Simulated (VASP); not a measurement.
# CaZn2Sb2 in VASP: reference runs

How does CaZn2Sb2 come out in PBE? The cell is run as given.

Program: VASP 6.6.1. These are calculated values, not measurements. Logs are shortened: lines on timing, memory, paths and dates and some standing lists are left out, and cuts for length are marked.

**1. The cell of the first run**

The cell holds a slab with vacuum, 10 atoms: a = 4.441 Å, b = 4.441 Å, c = 27.977 Å, α = 90.00°, β = 90.00°, γ = 120.00°.

**2. Single point, PBE (the (0 0 1) slab of CaZn2Sb2, cut from the database cell, not relaxed)**

Contents of INCAR:

```
SYSTEM = CaZn2Sb2
PREC = Accurate ; ENCUT = 520
EDIFF = 1E-7 ; ISMEAR = -1
SIGMA = 0.05 ; LREAL = .FALSE.
LASPH = .TRUE. ; NELM = 80
ALGO = Normal ; ISIF = 2
LWAVE = .FALSE. ; LCHARG = .TRUE.
LDIPOL = .TRUE. ; IDIPOL = 3
DIPOL = 0.5 0.5 0.500 ; GGA = PE
LELF = .TRUE. ; LVHAR = .TRUE.
LVACPOTAV = .TRUE. ; NBANDS = 55
```

Contents of KPOINTS:

```
Automatic mesh
0
G
  7 7 1
  0 0 0
```

Contents of POSCAR:

```
CaZn2Sb2
1.0
    4.4410005117      0.0000000000      0.0000000000
   -2.2205002558      3.8460192614      0.0000000000
    0.0000000000      0.0000000000     27.9769104000
Zn Sb Ca
4 4 2
Direct
    0.3333333333      0.6666666666      0.2680782078
    0.6666666667      0.3333333334      0.4651303598
    0.3333333333      0.6666666666      0.5348696402
    0.6666666667      0.3333333334      0.7319217922
    0.6666666667      0.3333333334      0.2980122065
    0.3333333333      0.6666666666      0.4351963611
    0.6666666667      0.3333333334      0.5648036389
    0.3333333333      0.6666666666      0.7019877935
    0.0000000000      0.0000000000      0.3666042838
    0.0000000000      0.0000000000      0.6333957162
```

Potentials or basis: VASP PAW PBE potentials, release 64 (Zn, Sb, Ca_sv).

Started as:

```sh
cat potpaw_PBE.64/Zn/POTCAR potpaw_PBE.64/Sb/POTCAR potpaw_PBE.64/Ca_sv/POTCAR > POTCAR
mpirun -np 1 vasp_std > vasp.out
```

OUTCAR:

```text
SYSTEM = CaZn2Sb2
   PREC = Accurate
   ENCUT = 520
   EDIFF = 1E-7
   ISMEAR = -1
   LREAL = .FALSE.
   LASPH = .TRUE.
   NELM = 80
   ISIF = 2
   GGA = PE

 ion  position               nearest neighbor table
   1  0.333  0.667  0.268-   5 2.70   5 2.70   5 2.70
   2  0.667  0.333  0.465-   6 2.70   6 2.70   6 2.70   7 2.79
   3  0.333  0.667  0.535-   7 2.70   7 2.70   7 2.70   6 2.79
   4  0.667  0.333  0.732-   8 2.70   8 2.70   8 2.70
   5  0.667  0.333  0.298-   1 2.70   1 2.70   1 2.70   9 3.20   9 3.20   9 3.20
   6  0.333  0.667  0.435-   2 2.70   2 2.70   2 2.70   3 2.79   9 3.20   9 3.20   9 3.20
   7  0.667  0.333  0.565-   3 2.70   3 2.70   3 2.70   2 2.79  10 3.20  10 3.20  10 3.20
   8  0.333  0.667  0.702-   4 2.70   4 2.70   4 2.70  10 3.20  10 3.20  10 3.20
   9  0.000  0.000  0.367-   6 3.20   5 3.20   6 3.20   5 3.20   6 3.20   5 3.20
  10  0.000  0.000  0.633-   7 3.20   8 3.20   7 3.20   8 3.20   7 3.20   8 3.20

  LATTYP: Found a hexagonal cell.
 ALAT       =     4.4410005117
 C/A-ratio  =     6.2996863716

  Lattice vectors:

 A1 = (   4.4410005117,   0.0000000000,   0.0000000000)
 A2 = (  -2.2205002558,   3.8460192614,   0.0000000000)
 A3 = (   0.0000000000,   0.0000000000,  27.9769104000)

Analysis of symmetry for initial positions (statically):
=====================================================================
 Subroutine PRICEL returns:
 Original cell was already a primitive cell.

 Routine SETGRP: Setting up the symmetry group for a
 hexagonal supercell.

 Subroutine GETGRP returns: Found 12 space group operations
 (whereof 12 operations were pure point group operations)
 out of a pool of 24 trial point group operations.

The static configuration has the point symmetry D_3d.

Analysis of symmetry for dynamics (positions and initial velocities):
=====================================================================
 Subroutine PRICEL returns:
 Original cell was already a primitive cell.

 Routine SETGRP: Setting up the symmetry group for a
 hexagonal supercell.

 Subroutine GETGRP returns: Found 12 space group operations
 (whereof 12 operations were pure point group operations)
 out of a pool of 24 trial point group operations.

The dynamic configuration has the point symmetry D_3d.

[... 105 lines left out ...]
   POTIM  = 0.5000    time-step for ionic-motion
   TEBEG  =    0.0;   TEEND  =   0.0 temperature during run
   PSTRESS=    0.0 pullay stress
   NELECT =      88.0000    total number of electrons
   NUPDOWN=      -1.0000    fix difference up-down
   EMIN   =  10.00;   EMAX   =-10.00  energy-range for DOS
   EFERMI =   0.00;   METHOD = LEGACY
   ISMEAR =    -1;   SIGMA  =   0.05  broadening in eV -4-tet -1-fermi 0-gaus
   EFERMI_NEDOS =   21; number of points for ismear=-14 and -15
   IALGO  =     38    algorithm
   IMIX   =      4    mixing-type and parameters
     AMIX     =   0.40;   BMIX     =  1.00
     AMIX_MAG =   1.60;   BMIX_MAG =  1.00
  volume/ion in A,a.u.               =      47.79       322.47
  Fermi-wavevector in a.u.,A,eV,Ry     =   0.931405  1.760099 11.803252  0.867515
  Thomas-Fermi vector in A             =   2.057894
   LORBIT       =      0    0 simple, 1 ext, 2 COOP (PROOUT), +10 PAW based schemes
   GGA     = PE    functional components
   LHFCALC =     F    Hartree Fock is set to
   AEXX    =    0.0000 exact exchange contribution
   IVDW    =     0    specifies the selected vdW correction
   LEPSILON=     F    determine dielectric tensor
   LRPA    =     F    only Hartree local field effects (RPA)
 non-spin polarized calculation
  energy-cutoff  :      520.00
  volume of cell :      477.85
 maximum number of plane-waves:     12892
 NGX is ok and might be reduce to    36
   NGX = 17   NGY = 17   NGZ =105

 dipolmoment           0.000000      0.000000      0.000000 electrons x Angstroem

 number of electron      87.9999937 magnetization

 dipolmoment           0.000000      0.000000     -0.000000 electrons x Angstroem

 Free energy of the ion-electron system (eV)
  ---------------------------------------------------
  ext. energy  EPLUGINS =         0.00000000
  ---------------------------------------------------
  free energy    TOTEN  =       -28.33938574 eV

  energy without entropy =      -28.33523399  energy(sigma->0) =      -28.33730987

 E-fermi :   0.8644     XC(G=0):  -5.6069

 val. band max:        0.8497421964   @ k =   0.0000   0.0000   0.0000
 cond. band min:       1.1368461211   @ k =   0.4286   0.0000   0.0000
 fundamental gap:      0.2871039247
 Fermi energy:         0.8644210772

 k-point     1 :       0.0000    0.0000    0.0000
  band No.  band energies     occupation
      1     -40.8256      2.00000
      2     -40.8256      2.00000
      3     -21.8772      2.00000
      4     -21.8771      2.00000
      5     -21.8262      2.00000
      6     -21.8262      2.00000
[... 453 lines left out ...]
     54       4.1890      0.00000
     55       4.4036      0.00000

------------------------ aborting loop because EDIFF is reached ----------------------------------------

  FORCE on cell =-STRESS in cart. coord.  units (eV):
  Direction    XX          YY          ZZ          XY          YZ          ZX
  --------------------------------------------------------------------------------------
  -------------------------------------------------------------------------------------
  Total        1.2458112      1.2458112     -0.0664539      0.0000000      0.0000000      0.0000000
  in kB        4.1770605      4.1770605     -0.2228122      0.0000000      0.0000000      0.0000000
  external PRESSURE =       2.7104363 kB  Pullay stress =       0.0000000 kB

 VOLUME and BASIS-vectors are now :
 -----------------------------------------------------------------------------
  energy-cutoff  :      520.00
  volume of cell :      477.85
      direct lattice vectors                 reciprocal lattice vectors
     4.441000512  0.000000000  0.000000000     0.225174484  0.130004549  0.000000000
    -2.220500256  3.846019261  0.000000000     0.000000000  0.260009098  0.000000000
     0.000000000  0.000000000 27.976910400     0.000000000  0.000000000  0.035743761

 POSITION                                       TOTAL-FORCE (eV/Angst)
 -----------------------------------------------------------------------------------
      0.00000      2.56401      7.50000         0.000000      0.000000      0.786404
      2.22050      1.28201     13.01291        -0.000000     -0.000000     -0.025636
      0.00000      2.56401     14.96400         0.000000      0.000000      0.025636
      2.22050      1.28201     20.47691        -0.000000     -0.000000     -0.786404
      2.22050      1.28201      8.33746         0.000000      0.000000     -0.950239
      0.00000      2.56401     12.17545         0.000000      0.000000     -0.051645
      2.22050      1.28201     15.80146        -0.000000     -0.000000      0.051645
      0.00000      2.56401     19.63945        -0.000000      0.000000      0.950239
      0.00000      0.00000     10.25646         0.000000      0.000000      0.110200
      0.00000      0.00000     17.72046         0.000000      0.000000     -0.110200
 -----------------------------------------------------------------------------------
    total drift:                                0.000000     -0.000000     -0.000000

  FREE ENERGIE OF THE ION-ELECTRON SYSTEM (eV)
  ---------------------------------------------------
  free  energy   TOTEN  =       -28.3393857432 eV

  energy  without entropy=      -28.3352339906  energy(sigma->0) =      -28.33730987

 vacuum level on the upper side and lower side of the slab         4.421         4.421
```

OSZICAR:

```text
N       E                     dE             d eps       ncg     rms          rms(c)
DAV:   1     0.655544413573E+03    0.65554E+03   -0.37553E+04   904   0.144E+03
DAV:   2     0.251022187762E+02   -0.63044E+03   -0.61797E+03   977   0.365E+02
DAV:   3    -0.265859003655E+02   -0.51688E+02   -0.51009E+02  1184   0.112E+02
DAV:   4    -0.299232299820E+02   -0.33373E+01   -0.33098E+01  1464   0.199E+01
[... 16 lines left out ...]
DAV:  21    -0.283393803465E+02   -0.10844E-04   -0.52715E-07   769   0.207E-03    0.556E-04
DAV:  22    -0.283393842127E+02   -0.38662E-05   -0.21642E-07   715   0.996E-04    0.164E-04
DAV:  23    -0.283393854596E+02   -0.12468E-05   -0.57863E-08   753   0.630E-04    0.174E-04
DAV:  24    -0.283393856745E+02   -0.21495E-06   -0.71529E-09   650   0.499E-04    0.781E-05
DAV:  25    -0.283393857432E+02   -0.68692E-07   -0.25454E-09   633   0.232E-04
   1 F= -.28339386E+02 E0= -.28337310E+02  d E =-.415175E-02
```

stdout:

```text
POSCAR found type information on POSCAR ZnSbCa
 POSCAR found :  3 types and      10 ions
 scaLAPACK will be used
 LDA part: xc-table for (Slater+PW92), standard interpolation
 POSCAR, INCAR and KPOINTS ok, starting setup
 FFT: planning ... GRIDC
 FFT: planning ... GRID_SOFT
 FFT: planning ... GRID
 WAVECAR not read
 entering main loop
 -----------------------------------------------------------------------------
|                                                                             |
|           W    W    AA    RRRRR   N    N  II  N    N   GGGG   !!!           |
|           W    W   A  A   R    R  NN   N  II  NN   N  G    G  !!!           |
|           W    W  A    A  R    R  N N  N  II  N N  N  G       !!!           |
|           W WW W  AAAAAA  RRRRR   N  N N  II  N  N N  G  GGG   !            |
|           WW  WW  A    A  R   R   N   NN  II  N   NN  G    G                |
|           W    W  A    A  R    R  N    N  II  N    N   GGGG   !!!           |
|                                                                             |
|     Did not find any points to average over, which means that no vacuum     |
|     field-free region was found. Please increase the size of  your cell     |
|     in the dimension of the dipole correction to obtain accurate            |
|     workfunction values.                                                    |
|                                                                             |
 -----------------------------------------------------------------------------
```

Run time: 4.9 min. Hardware: 1 thread of Intel Xeon 6975P-C (Granite Rapids), shared host; peak memory 0.67 GiB.

What came out:

```yaml
Free_energy: -28.3394 eV
Largest_force: 0.950 eV/Å
Band_gap_on_the_k_mesh: none (metal or under the smearing width)
Work_function_of_the_upper_face: 3.56 eV
Work_function_of_the_lower_face: 3.56 eV
```

Forces in eV/Å, atoms in the order of the input:
```
Zn   0.000  0.000  0.786
Zn   0.000  0.000 -0.026
Zn   0.000  0.000  0.026
Zn   0.000  0.000 -0.786
Sb   0.000  0.000 -0.950
Sb   0.000  0.000 -0.052
Sb   0.000  0.000  0.052
Sb   0.000  0.000  0.950
Ca   0.000  0.000  0.110
Ca   0.000  0.000 -0.110
```

Levels at points of the mesh, in eV from the Fermi level:
```tsv
k point	band 42	band 43	band 44	band 45	band 46	band 47
(0.00, 0.00, 0.00)	-0.38	-0.08	-0.01	-0.01	0.75	1.36
```

The run has no spin-orbit coupling, so splittings on Sb are missing.
